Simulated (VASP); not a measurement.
# HgPd (P4/mmm) in VASP: notebook

The runs below take HgPd through single point, with PBEsol.

Everything below comes from runs of VASP 6.6.1. Logs are shortened: lines on timing, memory, paths and dates and some standing lists are left out, and cuts for length are marked.

### Step 1. The cell of the first run

The structure is tetragonal, space group P4/mmm (No. 123). Conventional cell: a = 2.939 Å, b = 2.939 Å, c = 3.803 Å, α = 90.00°, β = 90.00°, γ = 90.00°. Hg (site symmetry 4/mmm) has 8 Pd at 2.82 Å and 6 Hg at 2.94 to 3.80 Å within 3.9 Å. Within 3.9 Å of Pd (site symmetry 4/mmm) lie 8 Hg at 2.82 Å and 6 Pd at 2.94 to 3.80 Å.

### Step 2. Single point, PBEsol (strain -0.030 along x and y, +0.030 along z)

The input, INCAR:

```
PREC = Accurate
ENCUT = 520
EDIFF = 1E-6
ISMEAR = 0
SIGMA = 0.15
LREAL = F
LASPH = T
NELM = 60
ALGO = Fast
ISIF = 2
LWAVE = F
LCHARG = F
GGA = PS
NBANDS = 18
```

The input, KPOINTS:

```
regular mesh
0
Gamma
  16 16 14
```

The input, POSCAR:

```
HgPd
1.0
    2.9390539807      0.0000000000      0.0000000000
    0.0000000000      2.9390539807      0.0000000000
    0.0000000000      0.0000000000      3.8027600000
Hg Pd
1 1
Direct
    0.0000000000      0.0000000000      0.0000000000
    0.5000000000      0.5000000000      0.5000000000
```

Potentials or basis: VASP PAW PBE potentials, release 64 (Hg, Pd).

The run is started by

```
$ cat potpaw_PBE.64/Hg/POTCAR potpaw_PBE.64/Pd/POTCAR > POTCAR
$ mpirun -np 1 vasp_std > vasp.out
```

OUTCAR:

```text
PREC = Accurate
   ENCUT = 520
   EDIFF = 1E-6
   ISMEAR = 0
   LREAL = F
   LASPH = T
   NELM = 60
   ISIF = 2
   GGA = PS

 ion  position               nearest neighbor table
   1  0.000  0.000  0.000-   2 2.82   2 2.82   2 2.82   2 2.82   2 2.82   2 2.82   2 2.82   2 2.82

   2  0.500  0.500  0.500-   1 2.82   1 2.82   1 2.82   1 2.82   1 2.82   1 2.82   1 2.82   1 2.82

  LATTYP: Found a simple tetragonal cell.
 ALAT       =     2.9390539807
 C/A-ratio  =     1.2938721184

  Lattice vectors:

 A1 = (   2.9390539807,   0.0000000000,   0.0000000000)
 A2 = (   0.0000000000,   2.9390539807,   0.0000000000)
 A3 = (   0.0000000000,   0.0000000000,   3.8027600000)

Analysis of symmetry for initial positions (statically):
=====================================================================
 Subroutine PRICEL returns:
 Original cell was already a primitive cell.

 Routine SETGRP: Setting up the symmetry group for a
 simple tetragonal supercell.

 Subroutine GETGRP returns: Found 16 space group operations
 (whereof 16 operations were pure point group operations)
 out of a pool of 16 trial point group operations.

The static configuration has the point symmetry D_4h.

Analysis of symmetry for dynamics (positions and initial velocities):
=====================================================================
 Subroutine PRICEL returns:
 Original cell was already a primitive cell.

 Routine SETGRP: Setting up the symmetry group for a
 simple tetragonal supercell.

 Subroutine GETGRP returns: Found 16 space group operations
 (whereof 16 operations were pure point group operations)
 out of a pool of 16 trial point group operations.

The dynamic configuration has the point symmetry D_4h.

 Subroutine INISYM returns: Found 16 space group operations
 (whereof 16 operations are pure point group operations),
 and found     1 'primitive' translations

----------------------------------------------------------------------------------------

                                     Primitive cell

  volume of cell :      32.8484

  direct lattice vectors                    reciprocal lattice vectors
     2.939053981  0.000000000  0.000000000     0.340245537  0.000000000  0.000000000
     0.000000000  2.939053981  0.000000000     0.000000000  0.340245537  0.000000000
     0.000000000  0.000000000  3.802760000     0.000000000  0.000000000  0.262966898

  length of vectors
     2.939053981  2.939053981  3.802760000     0.340245537  0.340245537  0.262966898

  position of ions in fractional coordinates (direct lattice)
     0.000000000  0.000000000  0.000000000
     0.500000000  0.500000000  0.500000000

  ion indices of the primitive-cell ions
   primitive index   ion index
                 1           1
                 2           2

----------------------------------------------------------------------------------------

 KPOINTS: regular mesh

Automatic generation of k-mesh.
 Grid dimensions read from file:
 generate k-points for:   16   16   14

 Generating k-lattice:

  Cartesian coordinates                     Fractional coordinates (reciprocal lattice)
     0.021265346  0.000000000  0.000000000     0.062500000  0.000000000  0.000000000
     0.000000000  0.021265346  0.000000000     0.000000000  0.062500000  0.000000000
     0.000000000  0.000000000  0.018783350     0.000000000  0.000000000  0.071428571

  Length of vectors
     0.021265346  0.021265346  0.018783350

  Shift w.r.t. Gamma in fractional coordinates (k-lattice)
     0.000000000  0.000000000  0.000000000

 Subroutine IBZKPT returns following result:
 ===========================================

 Found    360 irreducible k-points:

 Following reciprocal coordinates:
            Coordinates               Weight
  0.000000  0.000000  0.000000      1.000000
  0.062500  0.000000  0.000000      4.000000
  0.125000  0.000000  0.000000      4.000000
  0.187500  0.000000  0.000000      4.000000
  0.250000  0.000000  0.000000      4.000000
  0.312500  0.000000  0.000000      4.000000
[... 16 lines left out ...]
  0.437500  0.125000  0.000000      8.000000
  0.500000  0.125000  0.000000      4.000000
 [... further k-points ...]
   k-points           NKPTS =    360   k-points in BZ     NKDIM =    360   number of bands    NBANDS=     18
   number of dos      NEDOS =    301   number of ions     NIONS =      2
   total plane-waves  NPLWV =  16128
   dimension x,y,z NGX =    24 NGY =   24 NGZ =   28
   dimension x,y,z NGXF=    48 NGYF=   48 NGZF=   56
   ions per type =               1   1
   NGX,Y,Z   is equivalent  to a cutoff of  13.58, 13.58, 12.24 a.u.
   NGXF,Y,Z  is equivalent  to a cutoff of  27.15, 27.15, 24.48 a.u.
 SYSTEM =  unknown system
   PREC   = accura    normal or accurate (medium, high low for compatibility)
   ISTART =      0    job   : 0-new  1-cont  2-samecut
   ICHARG =      2    charge: 1-file 2-atom 10-const
   ISPIN  =      1    spin polarized calculation?
   LNONCOLLINEAR =      F non collinear calculations
   LSORBIT =      F    spin-orbit coupling
   LASPH  =      T    aspherical Exc in radial PAW
   ENCUT  =  520.0 eV  38.22 Ry    6.18 a.u.   5.46  5.46  7.07*2*pi/ulx,y,z
   NELM   =     60;   NELMIN=  2; NELMDL= -5     # of ELM steps
   EDIFF  = 0.1E-05   stopping-criterion for ELM
   LREAL  =      F    real-space projection
   EDIFFG = 0.1E-04   stopping-criterion for IOM
   NSW    =      0    number of steps for IOM
   IBRION =     -1    ionic relax: 0-MD 1-quasi-New 2-CG
   NFREE  =      0    steps in history (QN), initial steepest desc. (CG)
   ISIF   =      2    stress and relaxation
   ISYM   =      2    0-nonsym 1-usesym 2-fastsym
   POTIM  = 0.5000    time-step for ionic-motion
   TEBEG  =    0.0;   TEEND  =   0.0 temperature during run
   PSTRESS=    0.0 pullay stress
   NELECT =      22.0000    total number of electrons
   NUPDOWN=      -1.0000    fix difference up-down
   EMIN   =  10.00;   EMAX   =-10.00  energy-range for DOS
   EFERMI =   0.00;   METHOD = LEGACY
   ISMEAR =     0;   SIGMA  =   0.15  broadening in eV -4-tet -1-fermi 0-gaus
   EFERMI_NEDOS =   21; number of points for ismear=-14 and -15
   IALGO  =     68    algorithm
   IMIX   =      4    mixing-type and parameters
     AMIX     =   0.40;   BMIX     =  1.00
     AMIX_MAG =   1.60;   BMIX_MAG =  1.00
  volume/ion in A,a.u.               =      16.42       110.84
  Fermi-wavevector in a.u.,A,eV,Ry     =   1.432334  2.706719 27.913460  2.051581
  Thomas-Fermi vector in A             =   2.551973
   LORBIT       =      0    0 simple, 1 ext, 2 COOP (PROOUT), +10 PAW based schemes
   GGA     = PS    functional components
   LHFCALC =     F    Hartree Fock is set to
   AEXX    =    0.0000 exact exchange contribution
   IVDW    =     0    specifies the selected vdW correction
   LEPSILON=     F    determine dielectric tensor
   LRPA    =     F    only Hartree local field effects (RPA)
 non-spin polarized calculation
 RMM-DIIS sequential band-by-band and
 Gauss-broadening in eV      SIGMA  =   0.15
  energy-cutoff  :      520.00
  volume of cell :       32.85
 maximum number of plane-waves:       906
 NGX is ok and might be reduce to    24
   NGX = 11   NGY = 11   NGZ = 15

 number of electron      21.9999998 magnetization

 Free energy of the ion-electron system (eV)
  ---------------------------------------------------
  ext. energy  EPLUGINS =         0.00000000
  ---------------------------------------------------
  free energy    TOTEN  =        -6.95699124 eV

  energy without entropy =       -6.95264322  energy(sigma->0) =       -6.95481723

 E-fermi :   7.1336     XC(G=0): -12.9189

 val. band max:        7.1092098391   @ k =   0.3125   0.1250   0.4286
 cond. band min:       7.1487157195   @ k =   0.5000   0.1250   0.4286
 fundamental gap:      0.0395058805
 Fermi energy:         7.1336317753

 k-point     1 :       0.0000    0.0000    0.0000
  band No.  band energies     occupation
      1      -2.9604      2.00000
      2      -1.7031      2.00000
      3      -1.2972      2.00000
      4       0.1369      2.00000
      5       0.1369      2.00000
      6       0.7533      2.00000
[... 10 lines left out ...]
     17      23.0612      0.00000
     18      24.5579      0.00000

 k-point     2 :       0.0625    0.0000    0.0000
  band No.  band energies     occupation
      1      -2.8739      2.00000
      2      -1.6617      2.00000
      3      -1.2642      2.00000
      4       0.1023      2.00000
      5       0.1501      2.00000
      6       0.7233      2.00000
[... 10 lines left out ...]
     17      23.3884      0.00000
     18      24.7821      0.00000

 k-point     3 :       0.1250    0.0000    0.0000
  band No.  band energies     occupation
      1      -2.6273      2.00000
      2      -1.5355      2.00000
      3      -1.1648      2.00000
      4       0.0049      2.00000
      5       0.1883      2.00000
      6       0.6386      2.00000
[... 10 lines left out ...]
     17      23.6610      0.00000
     18      24.5097      0.00000

 k-point     4 :       0.1875    0.0000    0.0000
  band No.  band energies     occupation
      1      -2.2700      2.00000
      2      -1.3095      2.00000
      3      -0.9953      2.00000
      4      -0.1377      2.00000
      5       0.2467      2.00000
      6       0.5145      2.00000
[... 375 lines left out ...]
      4      -0.3170      2.00000
      5       0.1554      2.00000
      6       1.1792      2.00000
[... 10 lines left out ...]
     17      20.4380      0.00000
     18      22.4571      0.00000

 k-point    23 :       0.4375    0.1250    0.0000
  band No.  band energies     occupation
      1      -1.0213      2.00000
      2      -0.7386      2.00000
      3      -0.4329      2.00000
      4      -0.3664      2.00000
      5       0.1605      2.00000
      6       2.0700      2.00000
[... 10 lines left out ...]
     17      19.3059      0.00000
     18      21.4309      0.00000

 k-point    24 :       0.5000    0.1250    0.0000
  band No.  band energies     occupation
      1      -0.9806      2.00000
      2      -0.7696      2.00000
      3      -0.4299      2.00000
      4      -0.3631      2.00000
      5       0.1620      2.00000
      6       2.6552      2.00000
[... 10 lines left out ...]
     17      19.9026      0.00000
     18      20.7882      0.00000

 [... further k-points ...]

------------------------ aborting loop because EDIFF is reached ----------------------------------------

  FORCE on cell =-STRESS in cart. coord.  units (eV):
  Direction    XX          YY          ZZ          XY          YZ          ZX
  --------------------------------------------------------------------------------------
  -------------------------------------------------------------------------------------
  Total        1.4192821      1.4192821      0.9722721      0.0000000      0.0000000      0.0000000
  in kB       69.2253667     69.2253667     47.4224924      0.0000000      0.0000000      0.0000000
  external PRESSURE =      61.9577419 kB  Pullay stress =       0.0000000 kB

 VOLUME and BASIS-vectors are now :
 -----------------------------------------------------------------------------
  energy-cutoff  :      520.00
  volume of cell :       32.85
      direct lattice vectors                 reciprocal lattice vectors
     2.939053981  0.000000000  0.000000000     0.340245537  0.000000000  0.000000000
     0.000000000  2.939053981  0.000000000     0.000000000  0.340245537  0.000000000
     0.000000000  0.000000000  3.802760000     0.000000000  0.000000000  0.262966898

 POSITION                                       TOTAL-FORCE (eV/Angst)
 -----------------------------------------------------------------------------------
      0.00000      0.00000      0.00000         0.000000      0.000000      0.000000
      1.46953      1.46953      1.90138         0.000000      0.000000      0.000000
 -----------------------------------------------------------------------------------
    total drift:                                0.000000      0.000000     -0.000000

  FREE ENERGIE OF THE ION-ELECTRON SYSTEM (eV)
  ---------------------------------------------------
  free  energy   TOTEN  =        -6.9569912408 eV

  energy  without entropy=       -6.9526432249  energy(sigma->0) =       -6.95481723
```

It took 1.8 min on 1 thread of Intel Xeon 8259CL, shared host; peak memory 0.33 GiB.

Results:

```yaml
Free_energy: -6.9570 eV
Pressure: 6.2 GPa
Band_gap_on_the_k_mesh: zero (bands 11 and 12 overlap by 4.24 eV)
```

Levels at points of the mesh, in eV from the Fermi level:
| k point | band 9 | band 10 | band 11 | band 12 | band 13 | band 14 |
| --- | --- | --- | --- | --- | --- | --- |
| (0.00, 0.00, 0.00) | -1.43 | -1.43 | -1.21 | 1.86 | 7.86 | 8.97 |
| (0.50, 0.00, 0.00) | -3.32 | -2.36 | -1.89 | 0.54 | 9.41 | 9.99 |
| (0.50, 0.50, 0.00) | -1.60 | -0.57 | 0.13 | 0.13 | 3.72 | 7.10 |
| (0.00, 0.00, 0.50) | -2.28 | -2.28 | -2.20 | -1.35 | 13.41 | 13.41 |
| (0.50, 0.00, 0.50) | -1.68 | -1.43 | -1.27 | -0.89 | 2.07 | 4.73 |
| (0.50, 0.50, 0.50) | -1.76 | -0.56 | 2.09 | 5.43 | 5.43 | 6.61 |

Caveat: the cell differs from its parent crystal (strain -0.030 along x and y, +0.030 along z); the cell stands under pressure; the PAW data sets were made with another functional, which shifts forces and pressure a little; spin-orbit coupling is left out, which moves the levels of the heavy elements.

### Step 3. Single point, PBEsol (strain +0.000 along x and y, -0.030 along z)

The input, INCAR:

```
SYSTEM = HgPd
  ALGO = Fast
  EDIFF = 1E-7
  ENCUT = 520
  GGA = PS
  ISIF = 2
  ISMEAR = 0
  LASPH = .True.
  LCHARG = .True.
  LELF = .True.
  LREAL = .False.
  LVHAR = .True.
  LWAVE = .False.
  NBANDS = 18
  NELM = 100
  PREC = Accurate
  SIGMA = 0.15
```

The input, KPOINTS:

```
k-points
0
Gamma
  16 16 14
  0 0 0
```

The input, POSCAR:

```
HgPd
1.0
    3.0299525574      0.0000000000      0.0000000000
    0.0000000000      3.0299525574      0.0000000000
    0.0000000000      0.0000000000      3.5812400000
Hg Pd
1 1
Direct
    0.0000000000      0.0000000000      0.0000000000
    0.5000000000      0.5000000000      0.5000000000
```

Potentials or basis: VASP PAW PBE potentials, release 64 (Hg, Pd).

The run is started by

```
$ cat potpaw_PBE.64/Hg/POTCAR potpaw_PBE.64/Pd/POTCAR > POTCAR
$ mpirun -np 1 vasp_std > vasp.out
```

It took 2 min on 1 thread of Intel Xeon 8259CL, shared host; peak memory 0.33 GiB.

The run converged. Its results:

```yaml
Free_energy: -6.9573 eV
Pressure: 6.2 GPa
Band_gap_on_the_k_mesh: zero (bands 11 and 12 overlap by 3.98 eV)
```

Stress tensor (GPa, compression positive):
```
5.69 0.00 0.00
0.00 5.69 0.00
0.00 0.00 7.13
```

Levels at points of the mesh, in eV from the Fermi level:
```csv
k point,band 9,band 10,band 11,band 12,band 13,band 14
"(0.00, 0.00, 0.00)",-1.59,-1.59,-1.50,3.10,7.86,7.86
"(0.50, 0.00, 0.00)",-3.59,-2.67,-2.11,0.05,10.59,10.71
"(0.50, 0.50, 0.00)",-1.68,-1.00,-0.39,-0.39,3.23,6.26
"(0.00, 0.00, 0.50)",-2.61,-2.61,-1.77,-1.74,13.03,13.03
"(0.50, 0.00, 0.50)",-1.62,-1.56,-1.45,-1.07,2.18,4.63
"(0.50, 0.50, 0.50)",-1.71,-0.98,1.50,5.67,5.67,6.51
```

Caveat: the cell differs from its parent crystal (strain +0.000 along x and y, -0.030 along z); the cell stands under pressure; the PAW data sets were made with another functional, which shifts forces and pressure a little; spin-orbit coupling is left out, which moves the levels of the heavy elements.

### Step 4. Single point, PBEsol (strain -0.015 along x and y, +0.000 along z)

The input, INCAR:

```
SYSTEM = HgPd
PREC = Accurate ; ENCUT = 520
EDIFF = 1E-6 ; ISMEAR = 0
SIGMA = 0.15 ; LREAL = .False.
LASPH = .True. ; NELM = 60
ALGO = Fast ; ISIF = 2
LWAVE = .False. ; LCHARG = .False.
GGA = PS ; NBANDS = 18
```

The input, KPOINTS:

```
Automatic mesh
0
Gamma
  16 16 14
  0 0 0
```

The input, POSCAR:

```
HgPd
1.0
    2.9845032690      0.0000000000      0.0000000000
    0.0000000000      2.9845032690      0.0000000000
    0.0000000000      0.0000000000      3.6920000000
Hg Pd
1 1
Direct
    0.0000000000      0.0000000000      0.0000000000
    0.5000000000      0.5000000000      0.5000000000
```

The run is started by

```
$ cat potpaw_PBE.64/Hg/POTCAR potpaw_PBE.64/Pd/POTCAR > POTCAR
$ mpirun -np 1 vasp_std > vasp.out
```

Wall time 2 min (1 thread of Intel Xeon 8259CL, shared host); peak memory 0.33 GiB.

The run converged. Its results:

```
Free energy            : -6.9638 eV
Pressure               : 6.0 GPa
Band gap on the k mesh : zero (bands 11 and 12 overlap by 4.07 eV)
```

Stress tensor (GPa, compression positive):
```
5.92 0.00 0.00
0.00 5.92 0.00
0.00 0.00 6.19
```

Levels at points of the mesh, in eV from the Fermi level:
```
           k point  band 9  band 10  band 11  band 12  band 13  band 14
(0.00, 0.00, 0.00)   -1.53    -1.53    -1.39     2.44     8.40     8.40
(0.50, 0.00, 0.00)   -3.60    -2.54    -2.03     0.28     9.97    10.30
(0.50, 0.50, 0.00)   -1.68    -0.81    -0.15    -0.15     3.45     6.66
(0.00, 0.00, 0.50)   -2.46    -2.46    -2.01    -1.57    13.19    13.19
(0.50, 0.00, 0.50)   -1.71    -1.52    -1.39    -1.00     2.10     4.64
(0.50, 0.50, 0.50)   -1.76    -0.80     1.76     5.53     5.53     6.53
```

Caveat: the cell differs from its parent crystal (strain -0.015 along x and y, +0.000 along z); the cell stands under pressure; the PAW data sets were made with another functional, which shifts forces and pressure a little; spin-orbit coupling is left out, which moves the levels of the heavy elements.

### Step 5. Overview

```csv
cell,further INCAR settings,gap on the mesh (eV),pressure (GPa)
"a = 2.939, b = 2.939, c = 3.803 Å, 2 atoms",ALGO = Fast; EDIFF = 1e-06; NBANDS = 18,none,6.2
"a = 3.030, b = 3.030, c = 3.581 Å, 2 atoms",ALGO = Fast; EDIFF = 1e-07; NBANDS = 18,none,6.2
"a = 2.985, b = 2.985, c = 3.692 Å, 2 atoms",ALGO = Fast; EDIFF = 1e-06; NBANDS = 18,none,6.0
```

Alike in all rows: task single point; level PBEsol; potentials or basis VASP PAW PBE potentials, release 64 (Hg, Pd); no spin polarisation; k mesh 16 × 16 × 14; cutoff (eV) 520; smearing gaussian 0.15 eV.

Caveats: the cell stands under pressure; the PAW data sets were made with another functional, which shifts forces and pressure a little; spin-orbit coupling is left out, which moves the levels of the heavy elements.

Absolute energies hang on the potentials; compare differences alone.

The gap in the log of VASP goes by the Fermi energy; the results here count the filled bands.